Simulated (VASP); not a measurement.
# SrCuSi (P-6m2) in VASP: a series of runs

Runs on SrCuSi. Level: PBEsol. Tasks: single point.

Everything below comes from runs of VASP 6.6.1. Logs are shortened: lines on timing, memory, paths and dates and some standing lists are left out, and cuts for length are marked.

**1. The cell of the first run**

Symmetry: P-6m2, No. 187, hexagonal system. The conventional cell has a = 3.993 Å, b = 3.993 Å, c = 4.672 Å, α = 90.00°, β = 90.00°, γ = 120.00°. Within 4.3 Å of Sr (site symmetry -6m2) lie 6 Si at 3.28 Å and 6 Cu at 3.28 Å and 6 Sr at 3.99 Å. Within 3.0 Å of Si (site symmetry -6m2) lie 3 Cu at 2.31 Å. Within 3.0 Å of Cu (site symmetry -6m2) lie 3 Si at 2.31 Å.

**2. Single point, PBEsol (biaxial strain in the a-b plane: -1.5 %, then relaxed in part)**

File INCAR:

```
SYSTEM = SrCuSi
ALGO = Fast
EDIFF = 1E-6
ENCUT = 520
GGA = PS
ISIF = 2
ISMEAR = 0
LASPH = .True.
LCHARG = .True.
LELF = .True.
LREAL = .False.
LVHAR = .True.
LWAVE = .False.
NBANDS = 20
NELM = 80
PREC = Accurate
SIGMA = 0.1
```

File KPOINTS:

```
k-points
0
Gamma
  12 12 10
  0 0 0
```

File POSCAR:

```
SrCuSi
1.0
    3.9927238239      0.0000000000      0.0000000000
   -1.9963619119      3.4578002618      0.0000000000
    0.0000000000      0.0000000000      4.6719149708
Sr Si Cu
1 1 1
Direct
    0.0000000000      0.0000000000      0.0000000000
    0.6666666667      0.3333333333      0.5000000000
    0.3333333333      0.6666666667      0.5000000000
```

Potentials or basis: VASP PAW PBE potentials, release 64 (Sr_sv, Si, Cu).

Started as:

```console
> cat potpaw_PBE.64/Sr_sv/POTCAR potpaw_PBE.64/Si/POTCAR potpaw_PBE.64/Cu/POTCAR > POTCAR
> mpirun -np 1 vasp_std > vasp.out
```

OUTCAR:

```text
SYSTEM = SrCuSi
   EDIFF = 1E-6
   ENCUT = 520
   GGA = PS
   ISIF = 2
   ISMEAR = 0
   LASPH = .True.
   LREAL = .False.
   NELM = 80
   PREC = Accurate

 ion  position               nearest neighbor table
   1  0.000  0.000  0.000-   2 3.28   3 3.28   2 3.28   3 3.28   3 3.28   3 3.28   2 3.28   2 3.28
                             2 3.28   2 3.28   3 3.28   3 3.28
   2  0.667  0.333  0.500-   3 2.31   3 2.31   3 2.31   1 3.28   1 3.28   1 3.28   1 3.28   1 3.28
                             1 3.28
   3  0.333  0.667  0.500-   2 2.31   2 2.31   2 2.31   1 3.28   1 3.28   1 3.28   1 3.28   1 3.28
                             1 3.28

  LATTYP: Found a hexagonal cell.
 ALAT       =     3.9927238239
 C/A-ratio  =     1.1701072192

  Lattice vectors:

 A1 = (   3.9927238239,   0.0000000000,   0.0000000000)
 A2 = (  -1.9963619119,   3.4578002618,   0.0000000000)
 A3 = (   0.0000000000,   0.0000000000,   4.6719149708)

Analysis of symmetry for initial positions (statically):
=====================================================================
 Subroutine PRICEL returns:
 Original cell was already a primitive cell.

 Routine SETGRP: Setting up the symmetry group for a
 hexagonal supercell.

 Subroutine GETGRP returns: Found 12 space group operations
 (whereof 12 operations were pure point group operations)
 out of a pool of 24 trial point group operations.

The static configuration has the point symmetry D_3h.

Analysis of symmetry for dynamics (positions and initial velocities):
=====================================================================
 Subroutine PRICEL returns:
 Original cell was already a primitive cell.

 Routine SETGRP: Setting up the symmetry group for a
 hexagonal supercell.

 Subroutine GETGRP returns: Found 12 space group operations
 (whereof 12 operations were pure point group operations)
 out of a pool of 24 trial point group operations.

The dynamic configuration has the point symmetry D_3h.

 Subroutine INISYM returns: Found 12 space group operations
 (whereof 12 operations are pure point group operations),
 and found     1 'primitive' translations

----------------------------------------------------------------------------------------

                                     Primitive cell

  volume of cell :      64.5007

  direct lattice vectors                    reciprocal lattice vectors
     3.992723824  0.000000000  0.000000000     0.250455590  0.144600602  0.000000000
    -1.996361912  3.457800262  0.000000000     0.000000000  0.289201204  0.000000000
     0.000000000  0.000000000  4.671914971     0.000000000  0.000000000  0.214044991

  length of vectors
     3.992723824  3.992723824  4.671914971     0.289201204  0.289201204  0.214044991

  position of ions in fractional coordinates (direct lattice)
     0.000000000  0.000000000  0.000000000
     0.666666667  0.333333333  0.500000000
     0.333333333  0.666666667  0.500000000

  ion indices of the primitive-cell ions
   primitive index   ion index
                 1           1
                 2           2
                 3           3

----------------------------------------------------------------------------------------

 KPOINTS: k-points

Automatic generation of k-mesh.
 Grid dimensions read from file:
 generate k-points for:   12   12   10

 Generating k-lattice:

  Cartesian coordinates                     Fractional coordinates (reciprocal lattice)
     0.020871299  0.012050050  0.000000000     0.083333333  0.000000000  0.000000000
     0.000000000  0.024100100  0.000000000     0.000000000  0.083333333  0.000000000
     0.000000000  0.000000000  0.021404499     0.000000000  0.000000000  0.100000000

  Length of vectors
     0.024100100  0.024100100  0.021404499

  Shift w.r.t. Gamma in fractional coordinates (k-lattice)
     0.000000000  0.000000000  0.000000000

 Subroutine IBZKPT returns following result:
 ===========================================

 Found    114 irreducible k-points:

 Following reciprocal coordinates:
            Coordinates               Weight
  0.000000  0.000000  0.000000      1.000000
  0.083333  0.000000  0.000000      6.000000
  0.166667  0.000000  0.000000      6.000000
  0.250000  0.000000  0.000000      6.000000
  0.333333  0.000000  0.000000      6.000000
  0.416667  0.000000  0.000000      6.000000
[... 16 lines left out ...]
  0.250000  0.000000  0.100000     12.000000
  0.333333  0.000000  0.100000     12.000000
 [... further k-points ...]
   k-points           NKPTS =    114   k-points in BZ     NKDIM =    114   number of bands    NBANDS=     20
   number of dos      NEDOS =    301   number of ions     NIONS =      3
   total plane-waves  NPLWV =  32400
   dimension x,y,z NGX =    30 NGY =   30 NGZ =   36
   dimension x,y,z NGXF=    60 NGYF=   60 NGZF=   72
   ions per type =               1   1   1
   NGX,Y,Z   is equivalent  to a cutoff of  12.49, 12.49, 12.81 a.u.
   NGXF,Y,Z  is equivalent  to a cutoff of  24.98, 24.98, 25.62 a.u.
 SYSTEM =  SrCuSi
   PREC   = accura    normal or accurate (medium, high low for compatibility)
   ISTART =      0    job   : 0-new  1-cont  2-samecut
   ICHARG =      2    charge: 1-file 2-atom 10-const
   ISPIN  =      1    spin polarized calculation?
   LNONCOLLINEAR =      F non collinear calculations
   LSORBIT =      F    spin-orbit coupling
   LASPH  =      T    aspherical Exc in radial PAW
   ENCUT  =  520.0 eV  38.22 Ry    6.18 a.u.   7.42  7.42  8.69*2*pi/ulx,y,z
   NELM   =     80;   NELMIN=  2; NELMDL= -5     # of ELM steps
   EDIFF  = 0.1E-05   stopping-criterion for ELM
   LREAL  =      F    real-space projection
   EDIFFG = 0.1E-04   stopping-criterion for IOM
   NSW    =      0    number of steps for IOM
   IBRION =     -1    ionic relax: 0-MD 1-quasi-New 2-CG
   NFREE  =      0    steps in history (QN), initial steepest desc. (CG)
   ISIF   =      2    stress and relaxation
   ISYM   =      2    0-nonsym 1-usesym 2-fastsym
   POTIM  = 0.5000    time-step for ionic-motion
   TEBEG  =    0.0;   TEEND  =   0.0 temperature during run
   PSTRESS=    0.0 pullay stress
   NELECT =      25.0000    total number of electrons
   NUPDOWN=      -1.0000    fix difference up-down
   EMIN   =  10.00;   EMAX   =-10.00  energy-range for DOS
   EFERMI =   0.00;   METHOD = LEGACY
   ISMEAR =     0;   SIGMA  =   0.10  broadening in eV -4-tet -1-fermi 0-gaus
   EFERMI_NEDOS =   21; number of points for ismear=-14 and -15
   IALGO  =     68    algorithm
   IMIX   =      4    mixing-type and parameters
     AMIX     =   0.40;   BMIX     =  1.00
     AMIX_MAG =   1.60;   BMIX_MAG =  1.00
  volume/ion in A,a.u.               =      21.50       145.09
  Fermi-wavevector in a.u.,A,eV,Ry     =   1.193622  2.255618 19.384674  1.424733
  Thomas-Fermi vector in A             =   2.329632
   LORBIT       =      0    0 simple, 1 ext, 2 COOP (PROOUT), +10 PAW based schemes
   GGA     = PS    functional components
   LHFCALC =     F    Hartree Fock is set to
   AEXX    =    0.0000 exact exchange contribution
   IVDW    =     0    specifies the selected vdW correction
   LEPSILON=     F    determine dielectric tensor
   LRPA    =     F    only Hartree local field effects (RPA)
 non-spin polarized calculation
 RMM-DIIS sequential band-by-band and
 Gauss-broadening in eV      SIGMA  =   0.10
  energy-cutoff  :      520.00
  volume of cell :       64.50
 maximum number of plane-waves:      1763
 NGX is ok and might be reduce to    30
   NGX = 15   NGY = 15   NGZ = 17

 number of electron      25.0000003 magnetization

 Free energy of the ion-electron system (eV)
  ---------------------------------------------------
  ext. energy  EPLUGINS =         0.00000000
  ---------------------------------------------------
  free energy    TOTEN  =       -12.91420553 eV

  energy without entropy =      -12.90651504  energy(sigma->0) =      -12.91036029

 E-fermi :   4.4003     XC(G=0): -10.0360

 val. band max:        4.3929496734   @ k =   0.5000   0.0000   0.1000
 cond. band min:       4.4489032973   @ k =   0.2500   0.0833   0.2000
 fundamental gap:      0.0559536239
 Fermi energy:         4.4002878797

 k-point     1 :       0.0000    0.0000    0.0000
  band No.  band energies     occupation
      1     -30.2994      2.00000
      2     -12.3468      2.00000
      3     -12.2773      2.00000
      4     -12.2773      2.00000
      5      -4.5197      2.00000
      6       0.5402      2.00000
[... 12 lines left out ...]
     19       9.7448      0.00000
     20      10.5455      0.00000

 k-point     2 :       0.0833    0.0000    0.0000
  band No.  band energies     occupation
      1     -30.2977      2.00000
      2     -12.3426      2.00000
      3     -12.3031      2.00000
      4     -12.2827      2.00000
      5      -4.4334      2.00000
      6       0.5124      2.00000
[... 12 lines left out ...]
     19       9.7493      0.00000
     20      10.6684      0.00000

 k-point     3 :       0.1667    0.0000    0.0000
  band No.  band energies     occupation
      1     -30.2928      2.00000
      2     -12.3725      2.00000
      3     -12.3308      2.00000
      4     -12.2974      2.00000
      5      -4.1832      2.00000
      6       0.4331      2.00000
[... 12 lines left out ...]
     19       9.6787      0.00000
     20      10.9955      0.00000

 k-point     4 :       0.2500    0.0000    0.0000
  band No.  band energies     occupation
      1     -30.2862      2.00000
      2     -12.4646      2.00000
      3     -12.3174      2.00000
      4     -12.3147      2.00000
      5      -3.7956      2.00000
      6       0.3114      2.00000
[... 12 lines left out ...]
     19       9.7785      0.00000
     20      12.0642      0.00000

 k-point     5 :       0.3333    0.0000    0.0000
  band No.  band energies     occupation
      1     -30.2796      2.00000
      2     -12.5540      2.00000
      3     -12.3373      2.00000
      4     -12.2986      2.00000
      5      -3.3226      2.00000
      6       0.1525      2.00000
[... 12 lines left out ...]
     19      10.2338      0.00000
     20      12.8578      0.00000
[... 353 lines left out ...]
      6       0.5107      2.00000
[... 12 lines left out ...]
     19      10.0986      0.00000
     20      10.5780      0.00000

 k-point    22 :       0.1667    0.0000    0.1000
  band No.  band energies     occupation
      1     -30.2926      2.00000
      2     -12.3722      2.00000
      3     -12.3406      2.00000
      4     -12.2969      2.00000
      5      -4.1328      2.00000
      6       0.4352      2.00000
[... 12 lines left out ...]
     19      10.1166      0.00000
     20      10.7851      0.00000

 k-point    23 :       0.2500    0.0000    0.1000
  band No.  band energies     occupation
      1     -30.2860      2.00000
      2     -12.4633      2.00000
      3     -12.3238      2.00000
      4     -12.3169      2.00000
      5      -3.7582      2.00000
      6       0.3202      2.00000
[... 12 lines left out ...]
     19      10.2448      0.00000
     20      11.5951      0.00000

 k-point    24 :       0.3333    0.0000    0.1000
  band No.  band energies     occupation
      1     -30.2794      2.00000
      2     -12.5521      2.00000
      3     -12.3367      2.00000
      4     -12.3066      2.00000
      5      -3.3023      2.00000
      6       0.1711      2.00000
[... 12 lines left out ...]
     19      10.3703      0.00000
     20      12.1363      0.00000

 [... further k-points ...]
[... 5 lines left out ...]
  --------------------------------------------------------------------------------------
  -------------------------------------------------------------------------------------
  Total        1.1126060      1.1126060      0.0711105      0.0000000     -0.0000000      0.0000000
  in kB       27.6368073     27.6368073      1.7663637      0.0000000     -0.0000000      0.0000000
  external PRESSURE =      19.0133261 kB  Pullay stress =       0.0000000 kB

 VOLUME and BASIS-vectors are now :
 -----------------------------------------------------------------------------
  energy-cutoff  :      520.00
  volume of cell :       64.50
      direct lattice vectors                 reciprocal lattice vectors
     3.992723824  0.000000000  0.000000000     0.250455590  0.144600602  0.000000000
    -1.996361912  3.457800262  0.000000000     0.000000000  0.289201204  0.000000000
     0.000000000  0.000000000  4.671914971     0.000000000  0.000000000  0.214044991

 POSITION                                       TOTAL-FORCE (eV/Angst)
 -----------------------------------------------------------------------------------
      0.00000      0.00000      0.00000        -0.000000      0.000000      0.000000
      1.99636      1.15260      2.33596         0.000000     -0.000000      0.000000
     -0.00000      2.30520      2.33596        -0.000000      0.000000      0.000000
 -----------------------------------------------------------------------------------
    total drift:                                0.000003     -0.000001     -0.000000

  FREE ENERGIE OF THE ION-ELECTRON SYSTEM (eV)
  ---------------------------------------------------
  free  energy   TOTEN  =       -12.9142055306 eV

  energy  without entropy=      -12.9065150433  energy(sigma->0) =      -12.91036029
```

Run time: 1.9 min. Hardware: 1 thread of Intel Xeon 6975P-C (Granite Rapids), shared host; peak memory 0.3 GiB.

Results:

```yaml
Free_energy: -12.9142 eV
Pressure: 1.9 GPa
Band_gap_on_the_k_mesh: zero (an odd number of electrons rules out a gap without spin polarisation)
```

Caveat: the cell differs from its parent crystal (biaxial strain in the a-b plane: -1.5 %, then relaxed in part); the PAW data sets were made with another functional, which shifts forces and pressure a little.

(Continued in part 2 of 2.)

The gap in the log of VASP goes by the Fermi energy; the results here count the filled bands.